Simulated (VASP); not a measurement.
# Nb3Pd in VASP: further runs, part 2 of 2

VASP 6.6.1. Earlier steps stand in the parts before.

### 3 Single point, PBEsol

INCAR

```
PREC = Accurate
ENCUT = 520
EDIFF = 1E-6
ISMEAR = -1
SIGMA = 0.05
LREAL = F
LASPH = T
NELM = 100
ALGO = Fast
ISIF = 2
LWAVE = F
LCHARG = F
GGA = PS
NBANDS = 32
```

KPOINTS

```
Automatic mesh
0
Gamma
  10 10 3
```

POSCAR

```
Nb3Pd
1.0
    1.7225924500     -2.2173624700      0.0000000000
    1.7225924500      2.2173624700      0.0000000000
    0.0000000000      0.0000000000      9.0767139700
Pd Nb
1 3
Direct
    0.0000000000      0.0000000000      0.0000000000
    0.5000000000      0.5000000000      0.2397943000
    0.0000000000      0.0000000000      0.5000000000
    0.5000000000      0.5000000000      0.7602057000
```

Potentials or basis: VASP PAW PBE potentials, release 64 (Pd, Nb_sv).

Launch:

```bash
cat potpaw_PBE.64/Pd/POTCAR potpaw_PBE.64/Nb_sv/POTCAR > POTCAR
mpirun -np 1 vasp_std > vasp.out
```

OUTCAR:

```text
PREC = Accurate
   ENCUT = 520
   EDIFF = 1E-6
   ISMEAR = -1
   LREAL = F
   LASPH = T
   NELM = 100
   ISIF = 2
   GGA = PS

 ion  position               nearest neighbor table
   1  0.000  0.000  0.000-   2 2.78   4 2.78   2 2.78   4 2.78   2 3.11   4 3.11   2 3.11   4 3.11

   2  0.500  0.500  0.240-   1 2.78   1 2.78   3 2.92   3 2.92   1 3.11   1 3.11
   3  0.000  0.000  0.500-   2 2.92   4 2.92   2 2.92   4 2.92
   4  0.500  0.500  0.760-   1 2.78   1 2.78   3 2.92   3 2.92   1 3.11   1 3.11

  LATTYP: Found a base centered orthorhombic cell.
 ALAT       =     3.4451849000
 B/A-ratio  =     1.2872240732
 C/A-ratio  =     2.6346086592

  Lattice vectors:

 A1 = (   1.7225924500,  -2.2173624700,   0.0000000000)
 A2 = (   1.7225924500,   2.2173624700,   0.0000000000)
 A3 = (   0.0000000000,   0.0000000000,   9.0767139700)

Analysis of symmetry for initial positions (statically):
=====================================================================
 Subroutine PRICEL returns:
 Original cell was already a primitive cell.

 Routine SETGRP: Setting up the symmetry group for a
 base centered orthorhombic supercell.

 Subroutine GETGRP returns: Found  8 space group operations
 (whereof  8 operations were pure point group operations)
 out of a pool of  8 trial point group operations.

The static configuration has the point symmetry D_2h.

Analysis of symmetry for dynamics (positions and initial velocities):
=====================================================================
 Subroutine PRICEL returns:
 Original cell was already a primitive cell.

 Routine SETGRP: Setting up the symmetry group for a
 base centered orthorhombic supercell.

 Subroutine GETGRP returns: Found  8 space group operations
 (whereof  8 operations were pure point group operations)
 out of a pool of  8 trial point group operations.

The dynamic configuration has the point symmetry D_2h.

 Subroutine INISYM returns: Found  8 space group operations
 (whereof  8 operations are pure point group operations),
[... 120 lines left out ...]
     AMIX_MAG =   1.60;   BMIX_MAG =  1.00
  volume/ion in A,a.u.               =      17.33       116.98
  Fermi-wavevector in a.u.,A,eV,Ry     =   1.458190  2.755580 28.930329  2.126319
  Thomas-Fermi vector in A             =   2.574904
   LORBIT       =      0    0 simple, 1 ext, 2 COOP (PROOUT), +10 PAW based schemes
   GGA     = PS    functional components
   LHFCALC =     F    Hartree Fock is set to
   AEXX    =    0.0000 exact exchange contribution
   IVDW    =     0    specifies the selected vdW correction
   LEPSILON=     F    determine dielectric tensor
   LRPA    =     F    only Hartree local field effects (RPA)
 non-spin polarized calculation
 RMM-DIIS sequential band-by-band and
  energy-cutoff  :      520.00
  volume of cell :       69.34
 maximum number of plane-waves:      1884
 NGX is ok and might be reduce to    24
   NGX = 11   NGY = 11   NGZ = 33

 number of electron      49.0000000 magnetization

 Free energy of the ion-electron system (eV)
  ---------------------------------------------------
  ext. energy  EPLUGINS =         0.00000000
  ---------------------------------------------------
  free energy    TOTEN  =       -39.47038848 eV

  energy without entropy =      -39.44228529  energy(sigma->0) =      -39.45633688

 E-fermi :  10.8579     XC(G=0): -12.7474

 val. band max:       10.8481399058   @ k =   0.5000   0.3000   0.3333
 cond. band min:      10.8677651766   @ k =  -0.3000   0.2000   0.3333
 fundamental gap:      0.0196252708
 Fermi energy:        10.8579189499

 k-point     1 :       0.0000    0.0000    0.0000
  band No.  band energies     occupation
      1     -43.6941      2.00000
      2     -43.6778      2.00000
      3     -43.3313      2.00000
      4     -20.1045      2.00000
      5     -19.8406      2.00000
      6     -19.2966      2.00000
[... 829 lines left out ...]
     31      14.4790      0.00000
     32      14.7625      0.00000

 [... further k-points ...]

------------------------ aborting loop because EDIFF is reached ----------------------------------------

  FORCE on cell =-STRESS in cart. coord.  units (eV):
  Direction    XX          YY          ZZ          XY          YZ          ZX
  --------------------------------------------------------------------------------------
  -------------------------------------------------------------------------------------
  Total       -2.9352076     -3.1980772     -3.2621074      0.0000000      0.0000000      0.0000000
  in kB      -67.8221450    -73.8961228    -75.3756309      0.0000000      0.0000000      0.0000000
  external PRESSURE =     -72.3646329 kB  Pullay stress =       0.0000000 kB

 VOLUME and BASIS-vectors are now :
 -----------------------------------------------------------------------------
  energy-cutoff  :      520.00
  volume of cell :       69.34
      direct lattice vectors                 reciprocal lattice vectors
     1.722592450 -2.217362470  0.000000000     0.290260183 -0.225493128  0.000000000
     1.722592450  2.217362470  0.000000000     0.290260183  0.225493128  0.000000000
     0.000000000  0.000000000  9.076713970     0.000000000  0.000000000  0.110172030

 POSITION                                       TOTAL-FORCE (eV/Angst)
 -----------------------------------------------------------------------------------
      0.00000      0.00000      0.00000         0.000000      0.000000      0.000000
      1.72259      0.00000      2.17654         0.000000      0.000000     -0.015527
      0.00000      0.00000      4.53836         0.000000      0.000000      0.000000
      1.72259      0.00000      6.90017        -0.000000      0.000000      0.015527
 -----------------------------------------------------------------------------------
    total drift:                                0.000000     -0.000000     -0.000000

  FREE ENERGIE OF THE ION-ELECTRON SYSTEM (eV)
  ---------------------------------------------------
  free  energy   TOTEN  =       -39.4703884793 eV

  energy  without entropy=      -39.4422852884  energy(sigma->0) =      -39.45633688
```

stdout:

```text
POSCAR found type information on POSCAR PdNb
 POSCAR found :  2 types and       4 ions
 scaLAPACK will be used
 -----------------------------------------------------------------------------
|                                                                             |
|                                                                             |
[... 18 lines left out ...]
WARNING in EDDRMM: call to ZHEGV failed, returncode =   6  3     23
WARNING in EDDRMM: call to ZHEGV failed, returncode =   8  4     13
WARNING in EDDRMM: call to ZHEGV failed, returncode =   6  3     24
WARNING in EDDRMM: call to ZHEGV failed, returncode =   6  3     15
WARNING in EDDRMM: call to ZHEGV failed, returncode =   6  3     17
WARNING in EDDRMM: call to ZHEGV failed, returncode =   6  3     19
WARNING in EDDRMM: call to ZHEGV failed, returncode =   8  4     13
WARNING in EDDRMM: call to ZHEGV failed, returncode =   8  4     18
```

It took 6.1 min on 1 thread of Intel Xeon Platinum 8259CL at 2.50GHz (Skylake/Cascade Lake), shared host; peak memory 0.27 GiB.

What came out:

| Quantity | Value |
| --- | --- |
| Free energy | -39.4704 eV |
| Pressure | -7.2 GPa |
| Largest force | 0.016 eV/Å |
| Band gap on the k mesh | zero (an odd number of electrons rules out a gap without spin polarisation) |

Forces on the atoms (eV/Å):
```
Pd   0.000  0.000  0.000
Nb   0.000  0.000 -0.016
Nb   0.000  0.000  0.000
Nb   0.000  0.000  0.016
```

Stress tensor (GPa, compression positive):
```
-6.78  0.00  0.00
 0.00 -7.39  0.00
 0.00  0.00 -7.54
```

Caveat: the cell stands under tension; the PAW data sets were made with another functional, which shifts forces and pressure a little.

### 4 Single point, LDA

INCAR

```
SYSTEM = Nb3Pd
PREC = Accurate ; ENCUT = 520
EDIFF = 1E-6 ; ISMEAR = -1
SIGMA = 0.05 ; LREAL = .FALSE.
LASPH = .TRUE. ; NELM = 80
ALGO = Fast ; ISIF = 2
LWAVE = .FALSE. ; LCHARG = .TRUE.
LELF = .TRUE. ; LVHAR = .TRUE.
NBANDS = 32
```

KPOINTS

```
regular mesh
0
G
  10 10 3
  0 0 0
```

POSCAR is that of step 3.

Potentials or basis: VASP PAW LDA potentials, release 64 (Pd, Nb_sv).

Launch:

```bash
cat potpaw_LDA.64/Pd/POTCAR potpaw_LDA.64/Nb_sv/POTCAR > POTCAR
mpirun -np 1 vasp_std > vasp.out
```

OUTCAR:

```text
SYSTEM = Nb3Pd
   PREC = Accurate
   ENCUT = 520
   EDIFF = 1E-6
   ISMEAR = -1
   LREAL = .FALSE.
   LASPH = .TRUE.
   NELM = 80
   ISIF = 2

 ion  position               nearest neighbor table
   1  0.000  0.000  0.000-   2 2.78   4 2.78   2 2.78   4 2.78   2 3.11   4 3.11   2 3.11   4 3.11

   2  0.500  0.500  0.240-   1 2.78   1 2.78   3 2.92   3 2.92   1 3.11   1 3.11
   3  0.000  0.000  0.500-   2 2.92   4 2.92   2 2.92   4 2.92
[... 1044 lines left out ...]
  Direction    XX          YY          ZZ          XY          YZ          ZX
  --------------------------------------------------------------------------------------
  -------------------------------------------------------------------------------------
  Total       -4.6057857     -4.9225675     -4.9253137     -0.0000000      0.0000000      0.0000000
  in kB     -106.4232301   -113.7429230   -113.8063768     -0.0000000      0.0000000      0.0000000
  external PRESSURE =    -111.3241766 kB  Pullay stress =       0.0000000 kB

 VOLUME and BASIS-vectors are now :
 -----------------------------------------------------------------------------
  energy-cutoff  :      520.00
  volume of cell :       69.34
      direct lattice vectors                 reciprocal lattice vectors
     1.722592450 -2.217362470  0.000000000     0.290260183 -0.225493128  0.000000000
     1.722592450  2.217362470  0.000000000     0.290260183  0.225493128  0.000000000
     0.000000000  0.000000000  9.076713970     0.000000000  0.000000000  0.110172030

 POSITION                                       TOTAL-FORCE (eV/Angst)
 -----------------------------------------------------------------------------------
      0.00000      0.00000      0.00000         0.000000     -0.000000      0.000000
      1.72259      0.00000      2.17654        -0.000000      0.000000     -0.052541
      0.00000      0.00000      4.53836         0.000000     -0.000000      0.000000
      1.72259      0.00000      6.90017        -0.000000      0.000000      0.052541
 -----------------------------------------------------------------------------------
    total drift:                                0.000000     -0.000000     -0.000000

  FREE ENERGIE OF THE ION-ELECTRON SYSTEM (eV)
  ---------------------------------------------------
  free  energy   TOTEN  =       -40.8456196870 eV

  energy  without entropy=      -40.8173047488  energy(sigma->0) =      -40.83146222
```

stdout:

```text
POSCAR found type information on POSCAR PdNb
 POSCAR found :  2 types and       4 ions
 scaLAPACK will be used
 LDA part: xc-table for (Slater(with rela. corr.)+CA(PZ))
 , standard interpolation
 POSCAR, INCAR and KPOINTS ok, starting setup
 FFT: planning ... GRIDC
 FFT: planning ... GRID_SOFT
 FFT: planning ... GRID
 WAVECAR not read
 entering main loop
WARNING in EDDRMM: call to ZHEGV failed, returncode =   8  4     13
WARNING in EDDRMM: call to ZHEGV failed, returncode =   8  4     18
WARNING in EDDRMM: call to ZHEGV failed, returncode =   6  3     15
WARNING in EDDRMM: call to ZHEGV failed, returncode =   6  3     18
WARNING in EDDRMM: call to ZHEGV failed, returncode =   6  3     21
WARNING in EDDRMM: call to ZHEGV failed, returncode =   8  4     24
WARNING in EDDRMM: call to ZHEGV failed, returncode =   6  3     24
WARNING in EDDRMM: call to ZHEGV failed, returncode =   6  3     16
```

It took 7.5 min on 1 thread of Intel Xeon Platinum 8259CL at 2.50GHz (Skylake/Cascade Lake), shared host; peak memory 0.25 GiB.

What came out:

- Free energy: -40.8456 eV
- Pressure: -11.1 GPa
- Largest force: 0.053 eV/Å
- Band gap on the k mesh: zero (an odd number of electrons rules out a gap without spin polarisation)

Forces on the atoms (eV/Å):
```
Pd   0.000  0.000  0.000
Nb   0.000  0.000 -0.053
Nb   0.000  0.000  0.000
Nb   0.000  0.000  0.053
```

Levels at points of the mesh, in eV from the Fermi level:
| k point | band 22 | band 23 | band 24 | band 25 | band 26 | band 27 |
| --- | --- | --- | --- | --- | --- | --- |
| (0.00, 0.00, 0.00) | -1.64 | -1.58 | -0.67 | -0.28 | 0.45 | 1.42 |
| (0.50, 0.00, 0.00) | -1.07 | -1.04 | -0.98 | 1.37 | 1.60 | 1.88 |
| (0.50, 0.50, 0.00) | -0.89 | -0.52 | -0.07 | 1.84 | 2.38 | 2.62 |

Caveat: the cell stands under tension.

### 5 The runs side by side

| level | potentials or basis | cell | gap on the mesh (eV) | pressure (GPa) | largest force (eV/Å) |
| --- | --- | --- | --- | --- | --- |
| PBEsol | VASP PAW PBE potentials, release 64 (Pd, Nb_sv) | as given, atomic positions A | none | -7.1 | 0.45 |
| PBEsol | VASP PAW PBE potentials, release 64 (Pd, Nb_sv) | as given, atomic positions B | none | -7.2 | 0.02 |
| LDA | VASP PAW LDA potentials, release 64 (Pd, Nb_sv) | as given, atomic positions B | none | -11.1 | 0.05 |

Alike in all rows: task single point; no spin polarisation; k mesh 10 × 10 × 3; cutoff (eV) 520; smearing fermi-dirac 0.05 eV.

Caveats: the cell stands under tension; the PAW data sets were made with another functional, which shifts forces and pressure a little (at least some runs).

Total energies depend on the potentials used, so only differences within one code and one set of settings carry meaning.
